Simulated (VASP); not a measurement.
The cell holds one Ni (fcc) (100) slab, with vacuum along c, ions free to move until forces fall under 0.03 eV/Å, no reconstruction beyond this cell, dipole correction on.

Given:

```xyz
6
Lattice="2.4861 0.0000 0.0000 0.0000 2.4861 0.0000 0.0000 0.0000 25.5306" Properties=species:S:1:pos:R:3 pbc="T T T"
Ni     2.4861     1.2431     8.3995
Ni     1.2431     2.4861    10.0987
Ni     0.0000     1.2431    11.8819
Ni     1.2431     2.4861    13.6487
Ni     0.0000     1.2431    15.4319
Ni     1.2431     2.4861    17.1311
```
Starting moments (μB, in the order of the record's atoms Ni Ni Ni Ni Ni Ni): 0.8 0.8 0.8 0.8 0.8 0.8.

Computed with PBE GGA, VASP's PBE PAW potentials (set 64) (plane waves; VASP). Settings: 400 eV cut-off, 11×11×1 Γ-centred mesh, first-order Methfessel-Paxton smearing of 0.10 eV, potentials Ni.

Slab and bulk use different k-meshes, so the surface energy is good to a few per cent at best.

```
Item                                                         Value
------------------------  ----------------------------------------
surface energy                                           2.20 J/m²
work function                                              4.93 eV
band gap (on the k-mesh)  none (metal, semimetal or under 0.01 eV)
cell moment                                                3.92 μB
```

Measured: work function 5.17 eV (computed value off by -0.24 eV), as given by Richard Tran et al., Surface Science (2019), arXiv:1902.07811.

The cell is a thin slab with vacuum, built from Ni (fcc): (100) face.
